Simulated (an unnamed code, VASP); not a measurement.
**Cross-check of BN between VASP and the unnamed code**

Aim: how closely do two programs agree when they are given the same cell, functional and k mesh? The cell is taken from a series of runs on this material, whose earlier steps may have relaxed, scaled, displaced or heated it; both programs get it as it stands.

Method: plane waves, with VASP 6.6.1 beside it; LDA, in the unnamed code.

## 1. Set-up

The structure is trigonal, space group R3m (No. 160). Conventional cell: a = 2.502 Å, b = 2.502 Å, c = 10.119 Å, α = 90.00°, β = 90.00°, γ = 120.00°. Nearest to B lie 3 N at 1.44 Å. N has 3 B at 1.44 Å nearest. Farther neighbours and most contacts between anions are not listed.

As a file:

```xyz
2
Lattice="1.2511 0.7223 3.3729 -1.2511 0.7223 3.3729 0.0000 -1.4447 3.3729" Properties=species:S:1:pos:R:3 pbc="T T T"
B     0.0000    0.0000   10.1155
N     0.0000    0.0000    3.3672
```

## 2. VASP: dielectric response, LDA

The response to a field tests empty states and converges slowly with the mesh.

Lines of VASP's logs that name or quote its potential files are left out.

Contents of INCAR:

```
SYSTEM = BN
PREC = Accurate
ENCUT = 520
EDIFF = 1E-08
NELM = 120
ISMEAR = 0
SIGMA = 0.01
LREAL = .FALSE.
ALGO = Normal
GGA = CA
NBANDS = 10
LORBIT = 11
LWAVE = .FALSE.
LCHARG = .FALSE.
ISIF = 2
LEPSILON = .TRUE.
LASPH = .TRUE.
GGA_COMPAT = .FALSE.
```

Contents of POSCAR:

```
BN
1.0
    1.2511217832      0.7223354983      3.3729344033
   -1.2511217832      0.7223354983      3.3729344033
    0.0000000000     -1.4446709967      3.3729344033
B N
1 1
Direct
    0.9996712000      0.9996712000      0.9996712000
    0.3327618000      0.3327618000      0.3327618000
```

Contents of KPOINTS:

```
Automatic mesh
0
Gamma
10 10 10
0 0 0
```

PAW data sets: B and N (LDA family, release 64).

The run is started by

```
mpirun -np 1 vasp_std
```

Numbers of over 12 decimals in the logs are rounded to 6 here.

The log of the run:

```text
[banner, memory and clock lines left out]
running    1 mpi-ranks, on    1 nodes
 distrk:  each k-point on    1 cores,    1 groups
 distr:  one band on    1 cores,    1 groups

 POSCAR found type information on POSCAR B N
 POSCAR found :  2 types and       2 ions
 LDA part: xc-table for (Slater(with rela. corr.)+CA(PZ))
 , standard interpolation
 POSCAR, INCAR and KPOINTS ok, starting setup
 FFT: planning ... GRIDC
 FFT: planning ... GRID_SOFT
 FFT: planning ... GRID
 WAVECAR not read
 entering main loop
       N       E                     dE             d eps       ncg     rms          rms(c)
DAV:   1     0.989177445220E+01    0.98918E+01   -0.47248E+03  2384   0.749E+02
DAV:   2    -0.206499157113E+02   -0.30542E+02   -0.29128E+02  2914   0.151E+02
DAV:   3    -0.212807427722E+02   -0.63083E+00   -0.62980E+00  2796   0.206E+01
DAV:   4    -0.212823733319E+02   -0.16306E-02   -0.16305E-02  2606   0.122E+00
DAV:   5    -0.212823806042E+02   -0.72723E-05   -0.72723E-05  2768   0.694E-02    0.781E+00
DAV:   6    -0.195372514343E+02    0.17451E+01   -0.60989E+00  2484   0.144E+01    0.348E+00
DAV:   7    -0.193453733661E+02    0.19188E+00   -0.20294E-01  2654   0.336E+00    0.207E+00
DAV:   8    -0.192868119138E+02    0.58561E-01   -0.15307E-01  2610   0.247E+00    0.230E-01
DAV:   9    -0.192863625511E+02    0.44936E-03   -0.26532E-03  2532   0.448E-01    0.130E-01
DAV:  10    -0.192863524381E+02    0.10113E-04   -0.18071E-04  2658   0.128E-01    0.224E-02
DAV:  11    -0.192863558563E+02   -0.34183E-05   -0.79751E-06  2664   0.201E-02    0.142E-02
DAV:  12    -0.192863555394E+02    0.31690E-06   -0.25982E-06  2548   0.106E-02    0.568E-04
DAV:  13    -0.192863555461E+02   -0.67080E-08   -0.52885E-08  2624   0.221E-03
   1 F= -.19286356E+02 E0= -.19286356E+02  d E =-.513795E-32
 Linear response reoptimize wavefunctions to high precision
DAV:   1    -0.192863555466E+02   -0.48794E-09   -0.11046E-09  2670   0.292E-04
DAV:   2    -0.192863555466E+02    0.70486E-11   -0.58119E-12  1284   0.220E-05
 Linear response G [H, r] |phi>, progress :
  Direction:   1
       N       E                     dE             d eps       ncg     rms
RMM:   1    -0.299973775559E+02   -0.29997E+02    0.35548E+00  5113   0.448E+01
RMM:   2    -0.298497590820E+02    0.14762E+00   -0.85223E-01  3746   0.773E+00
RMM:   3    -0.298551896440E+02   -0.54306E-02   -0.51873E-03  4141   0.522E-01
RMM:   4    -0.298552846749E+02   -0.95031E-04   -0.62366E-05  4456   0.480E-02
RMM:   5    -0.298552845687E+02    0.10620E-06   -0.15580E-06  4327   0.529E-03
RMM:   6    -0.298552845308E+02    0.37881E-07   -0.61089E-08  3960   0.672E-04
RMM:   7    -0.298552845269E+02    0.39366E-08   -0.69385E-09  3307   0.162E-04
 Linear response G [H, r] |phi>, progress :
  Direction:   2
       N       E                     dE             d eps       ncg     rms
RMM:   1    -0.291324384395E+02   -0.29132E+02    0.98421E+00  5196   0.455E+01
RMM:   2    -0.292696212634E+02   -0.13718E+00   -0.83669E-01  3761   0.778E+00
RMM:   3    -0.292745746570E+02   -0.49534E-02   -0.43448E-03  4076   0.497E-01
RMM:   4    -0.292746324258E+02   -0.57769E-04   -0.50935E-05  4416   0.463E-02
RMM:   5    -0.292746324798E+02   -0.54043E-07   -0.17858E-06  4318   0.478E-03
RMM:   6    -0.292746323810E+02    0.98778E-07   -0.12129E-07  3989   0.576E-04
RMM:   7    -0.292746323745E+02    0.65549E-08   -0.44057E-08  3409   0.130E-04
 Linear response G [H, r] |phi>, progress :
  Direction:   3
       N       E                     dE             d eps       ncg     rms
RMM:   1    -0.277223394773E+02   -0.27722E+02    0.52315E+01  4744   0.539E+01
RMM:   2    -0.293417833597E+02   -0.16194E+01   -0.51995E-01  3702   0.602E+00
RMM:   3    -0.293510330733E+02   -0.92497E-02   -0.10507E-02  3948   0.623E-01
RMM:   4    -0.293511871678E+02   -0.15409E-03   -0.11982E-04  4109   0.647E-02
RMM:   5    -0.293511906913E+02   -0.35236E-05   -0.17848E-06  3914   0.884E-03
RMM:   6    -0.293511908251E+02   -0.13372E-06   -0.72182E-09  3595   0.137E-03
RMM:   7    -0.293511908351E+02   -0.10027E-07   -0.32111E-08  3264   0.271E-04
RMM:   8    -0.293511908355E+02   -0.40958E-09   -0.34606E-08  2898   0.108E-04
 Linear response to external field (no local field effect), progress :
  Direction:   1
       N       E                     dE             d eps       ncg     rms          rms(c)
RMM:   1    -0.180504725030E+00   -0.18050E+00   -0.76337E-01  5177   0.196E+00
RMM:   2    -0.184454218035E+00   -0.39495E-02   -0.74717E-04  3785   0.163E-01
RMM:   3    -0.184456524580E+00   -0.23065E-05   -0.21489E-06  3883   0.853E-03
RMM:   4    -0.184456538474E+00   -0.13895E-07   -0.12105E-08  3811   0.644E-04
RMM:   5    -0.184456538675E+00   -0.20099E-09    0.18464E-10  2767   0.591E-05
 change of polarisation eV/A/(eV/A) component  1 :     0.369     0.055    -0.017
 dielectric tensor                  component  1 :     4.650     0.548    -0.166
 Linear response to external field (no local field effect), progress :
  Direction:   2
       N       E                     dE             d eps       ncg     rms          rms(c)
RMM:   1    -0.210857394482E+00   -0.21086E+00   -0.95183E-01  5194   0.205E+00
RMM:   2    -0.216190707634E+00   -0.53333E-02   -0.96483E-04  3729   0.177E-01
RMM:   3    -0.216193458928E+00   -0.27513E-05   -0.23103E-06  3871   0.932E-03
RMM:   4    -0.216193471665E+00   -0.12737E-07   -0.12540E-08  3832   0.688E-04
RMM:   5    -0.216193471817E+00   -0.15175E-09   -0.75699E-11  2863   0.630E-05
 change of polarisation eV/A/(eV/A) component  2 :     0.055     0.432    -0.075
 dielectric tensor                  component  2 :     0.539     5.278    -0.740
 Linear response to external field (no local field effect), progress :
  Direction:   3
       N       E                     dE             d eps       ncg     rms          rms(c)
RMM:   1    -0.100740343994E+00   -0.10074E+00   -0.23066E-01  5177   0.163E+00
RMM:   2    -0.102526902681E+00   -0.17866E-02   -0.81941E-04  3795   0.222E-01
RMM:   3    -0.102529396544E+00   -0.24939E-05   -0.19393E-06  3852   0.101E-02
RMM:   4    -0.102529405529E+00   -0.89850E-08   -0.70214E-09  3740   0.712E-04
 change of polarisation eV/A/(eV/A) component  3 :    -0.017    -0.075     0.205
 dielectric tensor                  component  3 :    -0.164    -0.739     3.029
 Linear response to external field, progress :
  Direction:   1
       N       E                     dE             d eps       ncg     rms          rms(c)
RMM:   1    -0.195732403565E+00   -0.19573E+00   -0.85811E-01 22929   0.201E+00
RMM:   2    -0.200322474924E+00   -0.45901E-02   -0.85705E-04 16505   0.171E-01    0.595E-01
RMM:   3    -0.196493426951E+00    0.38290E-02   -0.22992E-03 16699   0.342E-01    0.345E-01
RMM:   4    -0.201010186263E+00   -0.45168E-02   -0.29861E-03 16840   0.391E-01    0.523E-02
RMM:   5    -0.202019794506E+00   -0.10096E-02   -0.34396E-05 17011   0.471E-02    0.562E-03
RMM:   6    -0.202064121470E+00   -0.44327E-04   -0.25291E-07 17549   0.409E-03    0.272E-03
RMM:   7    -0.202096408301E+00   -0.32287E-04   -0.47492E-08 17481   0.164E-03    0.206E-04
RMM:   8    -0.202097912994E+00   -0.15047E-05   -0.74492E-10 16684   0.188E-04    0.623E-05
RMM:   9    -0.202097726391E+00    0.18660E-06   -0.51809E-11 14436   0.705E-05    0.791E-06
 change of polarisation eV/A/(eV/A) component  1 :     0.386     0.000     0.000
 dielectric tensor                  component  1 :     4.819     0.004     0.000
 Linear response to external field, progress :
  Direction:   2
       N       E                     dE             d eps       ncg     rms          rms(c)
RMM:   1    -0.195593348866E+00   -0.19559E+00   -0.85672E-01 12756   0.202E+00
RMM:   2    -0.200322473159E+00   -0.47291E-02   -0.88074E-04  9169   0.175E-01    0.595E-01
RMM:   3    -0.196493734710E+00    0.38287E-02   -0.22999E-03  9288   0.342E-01    0.345E-01
RMM:   4    -0.201010352801E+00   -0.45166E-02   -0.30001E-03  9394   0.391E-01    0.523E-02
RMM:   5    -0.202019218955E+00   -0.10089E-02   -0.33917E-05  9474   0.465E-02    0.564E-03
RMM:   6    -0.202063720400E+00   -0.44501E-04   -0.24281E-07  9783   0.408E-03    0.270E-03
RMM:   7    -0.202095948177E+00   -0.32228E-04   -0.46782E-08  9754   0.163E-03    0.206E-04
RMM:   8    -0.202097383468E+00   -0.14353E-05    0.84376E-11  9234   0.177E-04    0.621E-05
RMM:   9    -0.202097247988E+00    0.13548E-06   -0.16523E-10  8038   0.727E-05    0.996E-06
 change of polarisation eV/A/(eV/A) component  2 :    -0.002     0.386     0.000
 dielectric tensor                  component  2 :    -0.017     4.819     0.000
 Linear response to external field, progress :
  Direction:   3
       N       E                     dE             d eps       ncg     rms          rms(c)
RMM:   1    -0.100740343994E+00   -0.10074E+00   -0.23066E-01  5177   0.163E+00
RMM:   2    -0.102526902681E+00   -0.17866E-02   -0.81941E-04  3795   0.222E-01    0.472E-01
RMM:   3    -0.886671345201E-01    0.13860E-01   -0.77940E-03  3556   0.563E-01    0.237E-01
RMM:   4    -0.887169105308E-01   -0.49776E-04   -0.65934E-03  3589   0.513E-01    0.684E-02
RMM:   5    -0.902461413727E-01   -0.15292E-02   -0.10291E-04  3835   0.785E-02    0.854E-03
RMM:   6    -0.903743979464E-01   -0.12826E-03   -0.17889E-06  3883   0.919E-03    0.420E-03
RMM:   7    -0.904255548739E-01   -0.51157E-04   -0.16215E-07  3942   0.330E-03    0.449E-04
RMM:   8    -0.904281262732E-01   -0.25714E-05   -0.48157E-09  3905   0.485E-04    0.163E-04
RMM:   9    -0.904292793920E-01   -0.11531E-05   -0.10147E-09  3616   0.197E-04    0.136E-05
RMM:  10    -0.904293363987E-01   -0.57007E-07   -0.19475E-11  2081   0.251E-05    0.572E-06
 change of polarisation eV/A/(eV/A) component  3 :    -0.016    -0.074     0.167
 dielectric tensor                  component  3 :    -0.161    -0.731     2.649
 Born effective charges drift removed
```

From OUTCAR (step 2):

```text
ion  position               nearest neighbor table
   1  1.000  1.000  1.000-   2 1.44   2 1.44   2 1.44
   2  0.333  0.333  0.333-   1 1.44   1 1.44   1 1.44

  LATTYP: Found a trigonal (rhomboedric) cell.
 ALAT       =     3.6692997666
 COS(alpha) =     0.7674786796

 Subroutine GETGRP returns: Found  6 space group operations
 (whereof  6 operations were pure point group operations)

The static configuration has the point symmetry C_3v.

 Found    116 irreducible k-points:

   k-points           NKPTS =    116   k-points in BZ     NKDIM =    116   number of bands    NBANDS=     10

   dimension x,y,z NGX =    28 NGY =   28 NGZ =   28
   dimension x,y,z NGXF=    56 NGYF=   56 NGZF=   56

   ENCUT  =  520.0 eV  38.22 Ry    6.18 a.u.   6.82  6.82  6.82*2*pi/ulx,y,z

   NELECT =       8.0000    total number of electrons

 k-points in reciprocal lattice and weights: Automatic mesh
   0.00000000  0.00000000  0.00000000       0.001
   0.10000000 -0.00000000 -0.00000000       0.006
   0.20000000 -0.00000000 -0.00000000       0.006
   0.30000000 -0.00000000 -0.00000000       0.006
   0.40000000 -0.00000000  0.00000000       0.006
   0.50000000 -0.00000000  0.00000000       0.003
   0.10000000  0.10000000 -0.00000000       0.006
   0.20000000  0.10000000  0.00000000       0.012
   0.30000000  0.10000000  0.00000000       0.012
[...]
-0.40000000  0.50000000  0.40000000       0.006
   0.50000000  0.50000000  0.50000000       0.001

 average (electrostatic) potential at core
       1 -34.3174       2 -64.8928

  Total       -0.5903060     -0.5903060     -0.1280047      0.0000000      0.0000000     -0.0000000
  in kB      -51.7118479    -51.7118479    -11.2134424      0.0000000      0.0000000     -0.0000000
  external PRESSURE =     -38.2123794 kB  Pullay stress =       0.0000000 kB

  energy-cutoff  :      520.00
  volume of cell :       18.29
      direct lattice vectors                 reciprocal lattice vectors
     1.251121783  0.722335498  3.372934403     0.399641351  0.230733042  0.098825916
    -1.251121783  0.722335498  3.372934403    -0.399641351  0.230733042  0.098825916
     0.000000000 -1.444670997  3.372934403     0.000000000 -0.461466083  0.098825916

 POSITION                                       TOTAL-FORCE (eV/Angst)
 -----------------------------------------------------------------------------------
      0.00000     -0.00000     10.11548         0.000000      0.000000     -0.002232
      0.00000     -0.00000      3.36715         0.000000     -0.000000      0.002232
 -----------------------------------------------------------------------------------
    total drift:                               -0.000000      0.000000     -0.000025

 MACROSCOPIC STATIC DIELECTRIC TENSOR (including local field effects in DFT)
 ------------------------------------------------------
           4.818660     0.000000     0.000000
           0.000000     4.818660    -0.000000
           0.000000    -0.000000     2.649406
 ------------------------------------------------------

 PIEZOELECTRIC TENSOR (including local field effects)  for field in x, y, z        (C/m^2)
          XX          YY          ZZ          XY          YZ          ZX
  --------------------------------------------------------------------------------
  x     0.00000     0.00000     0.00000     1.11206     0.00000     0.01665
  y     1.11206    -1.11206     0.00000     0.00000     0.01665     0.00000
  z     0.02924     0.02924    -0.08290     0.00000     0.00000     0.00000

 BORN EFFECTIVE CHARGES (including local field effects) (in |e|, cummulative output)
 ---------------------------------------------------------------------------------
 ion    1
    1     2.69871     0.00000     0.00000
    2     0.00000     2.69871    -0.00000
    3     0.00000    -0.00000     0.69081
 ion    2
    1    -2.69871     0.00000     0.00000
    2     0.00000    -2.69871     0.00000
    3     0.00000     0.00000    -0.69081
```

[end of part 1 of 2]

[Lines on the potential files, build, host, timing and source positions are cut from VASP's logs without a mark.]

[Logs are printed without paths, hosts, clocks, repeated set-up lines and the standing remarks that a program may print on its own settings, such as how far it seeks lower states.]

[Hosts, paths, dates, database ids (printed as entryN), source tags and the programs' standing remarks are cut or masked in the printed files.]

[VASP runs that did not converge can be left out without a line of their own.]
